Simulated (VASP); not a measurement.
# ZrSc (P-6m2) in VASP: a series of runs

Runs on ZrSc. Level: r2SCAN. Tasks: single point.

Program: VASP 6.6.1. These are calculated values, not measurements. Logs are shortened: lines on timing, memory, paths and dates and some standing lists are left out, and cuts for length are marked.

## Step 1: Starting point

Symmetry: P-6m2, No. 187, hexagonal system. Conventional cell: a = 3.283 Å, b = 3.283 Å, c = 5.155 Å, α = 90.00°, β = 90.00°, γ = 120.00°. Around Zr (site symmetry -6m2) lie 6 Sc at 3.20 Å and 6 Zr at 3.28 Å. Sc (site symmetry -6m2) is surrounded by 6 Zr at 3.20 Å and 6 Sc at 3.28 Å.

The cell comes from a database or a generator and needn't be the stable form of this composition.

## Step 2: Single point, r2SCAN

POSCAR reads:

```
ZrSc
1.0
    3.2828456700      0.0000000000      0.0000000000
   -1.6414228400      2.8430277500      0.0000000000
    0.0000000000      0.0000000000      5.1550053600
Zr Sc
1 1
Direct
    0.6666666667      0.3333333333      0.0000000000
    0.0000000000      0.0000000000      0.5000000000
```

INCAR.step1 reads:

```
SYSTEM = ZrSc
PREC     = Accurate       ! precision mode
ENCUT    = 520            ! plane-wave cutoff, eV
ISMEAR   = -1             ! smearing method
SIGMA    = 0.1            ! smearing width, eV
LREAL    = .FALSE.        ! projectors in reciprocal space
LASPH    = .TRUE.         ! aspherical terms in the spheres
NELM     = 60             ! most SCF steps
NBANDS   = 18             ! bands
GGA      = PE             ! functional
ALGO     = Normal         ! electronic algorithm
EDIFF    = 1E-4           ! SCF threshold, eV
LWAVE    = .TRUE.         ! write WAVECAR
LCHARG   = .FALSE.        ! write CHGCAR
```

INCAR.step2 reads:

```
SYSTEM = ZrSc
PREC     = Accurate       ! precision mode
ENCUT    = 520            ! plane-wave cutoff, eV
EDIFF    = 1E-7           ! SCF threshold, eV
ISMEAR   = -1             ! smearing method
SIGMA    = 0.1            ! smearing width, eV
LREAL    = .FALSE.        ! projectors in reciprocal space
LASPH    = .TRUE.         ! aspherical terms in the spheres
NELM     = 60             ! most SCF steps
ALGO     = Normal         ! electronic algorithm
ISIF     = 2              ! what is computed and relaxed
LWAVE    = .FALSE.        ! write WAVECAR
LCHARG   = .FALSE.        ! write CHGCAR
METAGGA  = R2SCAN         ! meta-GGA
LMIXTAU  = .TRUE.       
NBANDS   = 18             ! bands
ISTART   = 1
```

KPOINTS reads:

```
Automatic mesh
0
G
  3 3 2
  0 0 0
```

Potentials or basis: VASP PAW PBE potentials, release 64 (Zr_sv, Sc_sv).

Run with:

```bash
cat potpaw_PBE.64/Zr_sv/POTCAR potpaw_PBE.64/Sc_sv/POTCAR > POTCAR
cp INCAR.step1 INCAR
mpirun -np 1 vasp_std > vasp.out
cp INCAR.step2 INCAR
mpirun -np 1 vasp_std > vasp.out
```

OUTCAR:

```text
SYSTEM = ZrSc
   PREC = Accurate
   ENCUT = 520
   EDIFF = 1E-7
   ISMEAR = -1
   LREAL = .FALSE.
   LASPH = .TRUE.
   NELM = 60
   ISIF = 2
   METAGGA = R2SCAN
   ISTART = 1

 ion  position               nearest neighbor table
   1  0.667  0.333  0.000-   2 3.20   2 3.20   2 3.20   2 3.20   2 3.20   2 3.20
   2  0.000  0.000  0.500-   1 3.20   1 3.20   1 3.20   1 3.20   1 3.20   1 3.20

  LATTYP: Found a hexagonal cell.
 ALAT       =     3.2828456700
 C/A-ratio  =     1.5702856236

  Lattice vectors:

 A1 = (   3.2828456700,   0.0000000000,   0.0000000000)
 A2 = (  -1.6414228400,   2.8430277500,   0.0000000000)
 A3 = (   0.0000000000,   0.0000000000,   5.1550053600)

Analysis of symmetry for initial positions (statically):
=====================================================================
 Subroutine PRICEL returns:
 Original cell was already a primitive cell.

 Routine SETGRP: Setting up the symmetry group for a
 hexagonal supercell.

 Subroutine GETGRP returns: Found 12 space group operations
 (whereof 12 operations were pure point group operations)
 out of a pool of 24 trial point group operations.

The static configuration has the point symmetry D_3h.

Analysis of symmetry for dynamics (positions and initial velocities):
=====================================================================
 Subroutine PRICEL returns:
 Original cell was already a primitive cell.

 Routine SETGRP: Setting up the symmetry group for a
 hexagonal supercell.

 Subroutine GETGRP returns: Found 12 space group operations
 (whereof 12 operations were pure point group operations)
 out of a pool of 24 trial point group operations.

The dynamic configuration has the point symmetry D_3h.

 Subroutine INISYM returns: Found 12 space group operations
 (whereof 12 operations are pure point group operations),
 and found     1 'primitive' translations

----------------------------------------------------------------------------------------

                                     Primitive cell

  volume of cell :      48.1128

  direct lattice vectors                    reciprocal lattice vectors
     3.282845670  0.000000000  0.000000000     0.304613771  0.175868843  0.000000000
    -1.641422840  2.843027750  0.000000000     0.000000000  0.351737685  0.000000000
     0.000000000  0.000000000  5.155005360     0.000000000  0.000000000  0.193986219

  length of vectors
     3.282845670  3.282845675  5.155005360     0.351737686  0.351737685  0.193986219

  position of ions in fractional coordinates (direct lattice)
     0.666666667  0.333333333  0.000000000
     0.000000000  0.000000000  0.500000000

  ion indices of the primitive-cell ions
   primitive index   ion index
                 1           1
                 2           2

----------------------------------------------------------------------------------------

 KPOINTS: Automatic mesh

Automatic generation of k-mesh.
 Grid dimensions read from file:
 generate k-points for:    3    3    2

 Generating k-lattice:

  Cartesian coordinates                     Fractional coordinates (reciprocal lattice)
     0.101537924  0.058622948  0.000000000     0.333333333  0.000000000  0.000000000
     0.000000000  0.117245895  0.000000000     0.000000000  0.333333333  0.000000000
     0.000000000  0.000000000  0.096993110     0.000000000  0.000000000  0.500000000

  Length of vectors
     0.117245895  0.117245895  0.096993110

  Shift w.r.t. Gamma in fractional coordinates (k-lattice)
     0.000000000  0.000000000  0.000000000

 Subroutine IBZKPT returns following result:
 ===========================================

 Found      6 irreducible k-points:

 Following reciprocal coordinates:
            Coordinates               Weight
  0.000000  0.000000  0.000000      1.000000
  0.333333 -0.000000  0.000000      6.000000
  0.333333  0.333333  0.000000      2.000000
  0.000000  0.000000  0.500000      1.000000
  0.333333 -0.000000  0.500000      6.000000
  0.333333  0.333333  0.500000      2.000000
   k-points           NKPTS =      6   k-points in BZ     NKDIM =      6   number of bands    NBANDS=     18
   number of dos      NEDOS =    301   number of ions     NIONS =      2
   total plane-waves  NPLWV =  23040
   dimension x,y,z NGX =    24 NGY =   24 NGZ =   40
   dimension x,y,z NGXF=    48 NGYF=   48 NGZF=   80
   ions per type =               1   1
   NGX,Y,Z   is equivalent  to a cutoff of  12.15, 12.15, 12.90 a.u.
   NGXF,Y,Z  is equivalent  to a cutoff of  24.31, 24.31, 25.80 a.u.
 SYSTEM =  ZrSc
   PREC   = accura    normal or accurate (medium, high low for compatibility)
   ISTART =      1    job   : 0-new  1-cont  2-samecut
   ICHARG =      0    charge: 1-file 2-atom 10-const
   ISPIN  =      1    spin polarized calculation?
   LNONCOLLINEAR =      F non collinear calculations
   LSORBIT =      F    spin-orbit coupling
   LASPH  =      T    aspherical Exc in radial PAW
   ENCUT  =  520.0 eV  38.22 Ry    6.18 a.u.   6.10  6.10  9.58*2*pi/ulx,y,z
   NELM   =     60;   NELMIN=  2; NELMDL=  0     # of ELM steps
   EDIFF  = 0.1E-06   stopping-criterion for ELM
   LREAL  =      F    real-space projection
   EDIFFG = 0.1E-05   stopping-criterion for IOM
   NSW    =      0    number of steps for IOM
   IBRION =     -1    ionic relax: 0-MD 1-quasi-New 2-CG
   NFREE  =      0    steps in history (QN), initial steepest desc. (CG)
   ISIF   =      2    stress and relaxation
   ISYM   =      2    0-nonsym 1-usesym 2-fastsym
   POTIM  = 0.5000    time-step for ionic-motion
   TEBEG  =    0.0;   TEEND  =   0.0 temperature during run
   PSTRESS=    0.0 pullay stress
   NELECT =      23.0000    total number of electrons
   NUPDOWN=      -1.0000    fix difference up-down
   EMIN   =  10.00;   EMAX   =-10.00  energy-range for DOS
   EFERMI =   0.00;   METHOD = LEGACY
   ISMEAR =    -1;   SIGMA  =   0.10  broadening in eV -4-tet -1-fermi 0-gaus
   EFERMI_NEDOS =   21; number of points for ismear=-14 and -15
   IALGO  =     38    algorithm
   IMIX   =      4    mixing-type and parameters
     AMIX     =   0.40;   BMIX     =  1.00
     AMIX_MAG =   1.60;   BMIX_MAG =  1.00
  volume/ion in A,a.u.               =      24.06       162.34
  Fermi-wavevector in a.u.,A,eV,Ry     =   1.280061  2.418964 22.293898  1.638555
  Thomas-Fermi vector in A             =   2.412510
   LORBIT       =      0    0 simple, 1 ext, 2 COOP (PROOUT), +10 PAW based schemes
   METAGGA = R2SCAN    functional components
   LHFCALC =     F    Hartree Fock is set to
   AEXX    =    0.0000 exact exchange contribution
   IVDW    =     0    specifies the selected vdW correction
   LEPSILON=     F    determine dielectric tensor
   LRPA    =     F    only Hartree local field effects (RPA)
 non-spin polarized calculation
  energy-cutoff  :      520.00
  volume of cell :       48.11
 maximum number of plane-waves:      1314
   NGX = 13   NGY = 13   NGZ = 19

 number of electron      23.0000001 magnetization

 Free energy of the ion-electron system (eV)
  ---------------------------------------------------
  ext. energy  EPLUGINS =         0.00000000
  ---------------------------------------------------
  free energy    TOTEN  =       -34.09433351 eV

  energy without entropy =      -33.97561485  energy(sigma->0) =      -34.03497418

 E-fermi :   6.1121     XC(G=0): -11.2543

 val. band max:        6.0086172604   @ k =   0.3333  -0.0000   0.0000
 cond. band min:       6.1716427039   @ k =   0.3333   0.3333   0.5000
 fundamental gap:      0.1630254435
 Fermi energy:         6.1120986908

 k-point     1 :       0.0000    0.0000    0.0000
  band No.  band energies     occupation
      1     -45.1949      2.00000
      2     -44.1420      2.00000
      3     -22.9277      2.00000
      4     -22.7219      2.00000
      5     -22.7218      2.00000
      6     -21.4690      2.00000
[... 10 lines left out ...]
     17       8.7699      0.00000
     18       8.7699      0.00000

 k-point     2 :       0.3333   -0.0000    0.0000
  band No.  band energies     occupation
      1     -45.1638      2.00000
      2     -44.0879      2.00000
      3     -22.9504      2.00000
      4     -22.8385      2.00000
      5     -22.7767      2.00000
      6     -21.5974      2.00000
[... 10 lines left out ...]
     17       9.8510      0.00000
     18      10.2267      0.00000

 k-point     3 :       0.3333    0.3333    0.0000
  band No.  band energies     occupation
      1     -45.1482      2.00000
      2     -44.0606      2.00000
      3     -22.9362      2.00000
      4     -22.9335      2.00000
      5     -22.7937      2.00000
      6     -21.5690      2.00000
[... 10 lines left out ...]
     17      10.4833      0.00000
     18      10.7673      0.00000

 k-point     4 :       0.0000    0.0000    0.5000
  band No.  band energies     occupation
      1     -45.1922      2.00000
      2     -44.1452      2.00000
      3     -22.8473      2.00000
      4     -22.7205      2.00000
      5     -22.7204      2.00000
      6     -21.5680      2.00000
[... 10 lines left out ...]
     17      10.0081      0.00000
     18      10.0081      0.00000

 k-point     5 :       0.3333   -0.0000    0.5000
  band No.  band energies     occupation
      1     -45.1629      2.00000
      2     -44.0889      2.00000
      3     -22.9674      2.00000
      4     -22.8345      2.00000
      5     -22.7733      2.00000
      6     -21.5726      2.00000
[... 10 lines left out ...]
     17      10.2171      0.00000
     18      10.6448      0.00000

 k-point     6 :       0.3333    0.3333    0.5000
  band No.  band energies     occupation
      1     -45.1481      2.00000
      2     -44.0605      2.00000
      3     -22.9599      2.00000
      4     -22.9281      2.00000
      5     -22.8258      2.00000
      6     -21.5591      2.00000
[... 10 lines left out ...]
     17      10.3595      0.00000
     18      10.6242      0.00000

------------------------ aborting loop because EDIFF is reached ----------------------------------------

  FORCE on cell =-STRESS in cart. coord.  units (eV):
  Direction    XX          YY          ZZ          XY          YZ          ZX
  --------------------------------------------------------------------------------------
  -------------------------------------------------------------------------------------
  Total       -0.4559082     -0.4559082     -0.4276646      0.0000000      0.0000000     -0.0000000
  in kB      -15.1819403    -15.1819403    -14.2414166      0.0000000      0.0000000     -0.0000000
  external PRESSURE =     -14.8684324 kB  Pullay stress =       0.0000000 kB

 VOLUME and BASIS-vectors are now :
 -----------------------------------------------------------------------------
  energy-cutoff  :      520.00
  volume of cell :       48.11
      direct lattice vectors                 reciprocal lattice vectors
     3.282845670  0.000000000  0.000000000     0.304613771  0.175868843  0.000000000
    -1.641422840  2.843027750  0.000000000     0.000000000  0.351737685  0.000000000
     0.000000000  0.000000000  5.155005360     0.000000000  0.000000000  0.193986219

 POSITION                                       TOTAL-FORCE (eV/Angst)
 -----------------------------------------------------------------------------------
      1.64142      0.94768      0.00000         0.000000      0.000000      0.000000
      0.00000      0.00000      2.57750        -0.000000     -0.000000      0.000000
 -----------------------------------------------------------------------------------
    total drift:                               -0.000000      0.000000      0.000000

  FREE ENERGIE OF THE ION-ELECTRON SYSTEM (eV)
  ---------------------------------------------------
  free  energy   TOTEN  =       -34.0943335058 eV

  energy  without entropy=      -33.9756148466  energy(sigma->0) =      -34.03497418
```

Wall time 19 s (1 thread of Intel Xeon 6975P-C (Granite Rapids), shared host); peak memory 0.16 GiB.

What came out:

```yaml
Free_energy: -34.0943 eV
Pressure: -1.5 GPa
Band_gap_on_the_k_mesh: none (metal or under the smearing width)
```

Stress tensor (GPa, compression positive):
```
-1.52  0.00  0.00
 0.00 -1.52  0.00
 0.00  0.00 -1.42
```

Caveat: the k mesh is coarse (spacing up to 0.74 Å⁻¹), so the values aren't converged; the PAW data sets were made with another functional, which shifts forces and pressure a little.

## Step 3: Single point, r2SCAN

POSCAR is that of step 2.

INCAR.step1 reads:

```
SYSTEM = ZrSc
PREC     = Accurate       ! precision mode
ENCUT    = 520            ! plane-wave cutoff, eV
ISMEAR   = -1             ! smearing method
SIGMA    = 0.1            ! smearing width, eV
LREAL    = .False.        ! projectors in reciprocal space
LASPH    = .True.         ! aspherical terms in the spheres
NELM     = 80             ! most SCF steps
NBANDS   = 18             ! bands
GGA      = PE             ! functional
ALGO     = Normal         ! electronic algorithm
EDIFF    = 1E-4           ! SCF threshold, eV
LWAVE    = .True.         ! write WAVECAR
LCHARG   = .False.        ! write CHGCAR
```

INCAR.step2 reads:

```
SYSTEM = ZrSc
PREC     = Accurate       ! precision mode
ENCUT    = 520            ! plane-wave cutoff, eV
EDIFF    = 1E-7           ! SCF threshold, eV
ISMEAR   = -1             ! smearing method
SIGMA    = 0.1            ! smearing width, eV
LREAL    = .False.        ! projectors in reciprocal space
LASPH    = .True.         ! aspherical terms in the spheres
NELM     = 80             ! most SCF steps
ALGO     = Normal         ! electronic algorithm
ISIF     = 2              ! what is computed and relaxed
LWAVE    = .False.        ! write WAVECAR
LCHARG   = .False.        ! write CHGCAR
METAGGA  = R2SCAN         ! meta-GGA
LMIXTAU  = .True.       
NBANDS   = 18             ! bands
ISTART   = 1
```

KPOINTS reads:

```
regular mesh
0
Gamma
  4 4 2
  0 0 0
```

Potentials or basis: VASP PAW PBE potentials, release 64 (Zr_sv, Sc_sv).

Run with:

```bash
cat potpaw_PBE.64/Zr_sv/POTCAR potpaw_PBE.64/Sc_sv/POTCAR > POTCAR
cp INCAR.step1 INCAR
mpirun -np 1 vasp_std > vasp.out
cp INCAR.step2 INCAR
mpirun -np 1 vasp_std > vasp.out
```

Wall time 25 s (1 thread of Intel Xeon 6975P-C (Granite Rapids), shared host); peak memory 0.16 GiB.

Results (log left out):

```yaml
Free_energy: -34.0352 eV
Pressure: 0.5 GPa
Band_gap_on_the_k_mesh: none (metal or under the smearing width)
```

Stress tensor (GPa, compression positive):
```
-0.48  0.00  0.00
 0.00 -0.48  0.00
 0.00  0.00  2.50
```

Levels at points of the mesh, in eV from the Fermi level:
```
           k point  band 7  band 8  band 9  band 10  band 11  band 12  band 13  band 14  band 15  band 16
(0.00, 0.00, 0.00)  -27.34  -27.34   -5.69    -2.42     0.78     1.41     1.41     1.81     2.17     2.17
(0.50, 0.00, 0.00)  -27.72  -27.48   -2.30    -1.57    -1.45    -0.47     1.21     1.28     1.98     4.22
(0.00, 0.00, 0.50)  -27.34  -27.34   -4.10    -3.82     0.18     1.10     1.21     1.21     1.60     1.60
(0.50, 0.00, 0.50)  -27.71  -27.48   -2.28    -2.22    -0.44    -0.10     1.31     1.56     2.52     2.62
```

Caveat: the k mesh is coarse (spacing up to 0.61 Å⁻¹), so the values aren't converged; the PAW data sets were made with another functional, which shifts forces and pressure a little.

## Step 4: Single point, r2SCAN

POSCAR is that of step 3.

INCAR.step1, as its differences from that of step 3:

```diff
@@ -7,3 +7,3 @@
 LASPH    = .True.         ! aspherical terms in the spheres
-NELM     = 80             ! most SCF steps
+NELM     = 100            ! most SCF steps
 NBANDS   = 18             ! bands
```

INCAR.step2, as its differences from that of step 3:

```diff
@@ -3,3 +3,3 @@
 ENCUT    = 520            ! plane-wave cutoff, eV
-EDIFF    = 1E-7           ! SCF threshold, eV
+EDIFF    = 1E-6           ! SCF threshold, eV
 ISMEAR   = -1             ! smearing method
@@ -8,3 +8,3 @@
 LASPH    = .True.         ! aspherical terms in the spheres
-NELM     = 80             ! most SCF steps
+NELM     = 100            ! most SCF steps
 ALGO     = Normal         ! electronic algorithm
```

KPOINTS reads:

```
Automatic mesh
0
Gamma
  5 5 3
  0 0 0
```

Run with:

```bash
cat potpaw_PBE.64/Zr_sv/POTCAR potpaw_PBE.64/Sc_sv/POTCAR > POTCAR
cp INCAR.step1 INCAR
mpirun -np 1 vasp_std > vasp.out
cp INCAR.step2 INCAR
mpirun -np 1 vasp_std > vasp.out
```

It took 18 s on 1 thread of Intel Xeon 6975P-C (Granite Rapids), shared host; peak memory 0.16 GiB.

Results (log left out):

```
Free energy            : -34.1638 eV
Pressure               : -0.1 GPa
Band gap on the k mesh : none (metal or under the smearing width)
```

Stress tensor (GPa, compression positive):
```
-0.16  0.00  0.00
 0.00 -0.16  0.00
 0.00  0.00 -0.05
```

Levels at points of the mesh, in eV from the Fermi level:
```
           k point  band 8  band 9  band 10  band 11  band 12  band 13  band 14  band 15
(0.00, 0.00, 0.00)  -27.30   -5.58    -2.33     0.90     1.46     1.46     1.90     2.30
```

Caveat: the k mesh is coarse (spacing up to 0.44 Å⁻¹), so the values aren't converged; the PAW data sets were made with another functional, which shifts forces and pressure a little.

## Step 5: Summary

```tsv
k mesh	gap on the mesh (eV)	pressure (GPa)
3 × 3 × 2	none	-1.5
4 × 4 × 2	none	0.5
5 × 5 × 3	none	-0.1
```

Alike in all rows: task single point; level r2SCAN; potentials or basis VASP PAW PBE potentials, release 64 (Zr_sv, Sc_sv); no spin polarisation; cell as given; cutoff (eV) 520; smearing fermi-dirac 0.1 eV; the mesh is coarse, so values aren't converged.

Caveats: all runs use coarse meshes; the PAW data sets were made with another functional, which shifts forces and pressure a little.

Total energies depend on the potentials used, so only differences within one code and one set of settings carry meaning.
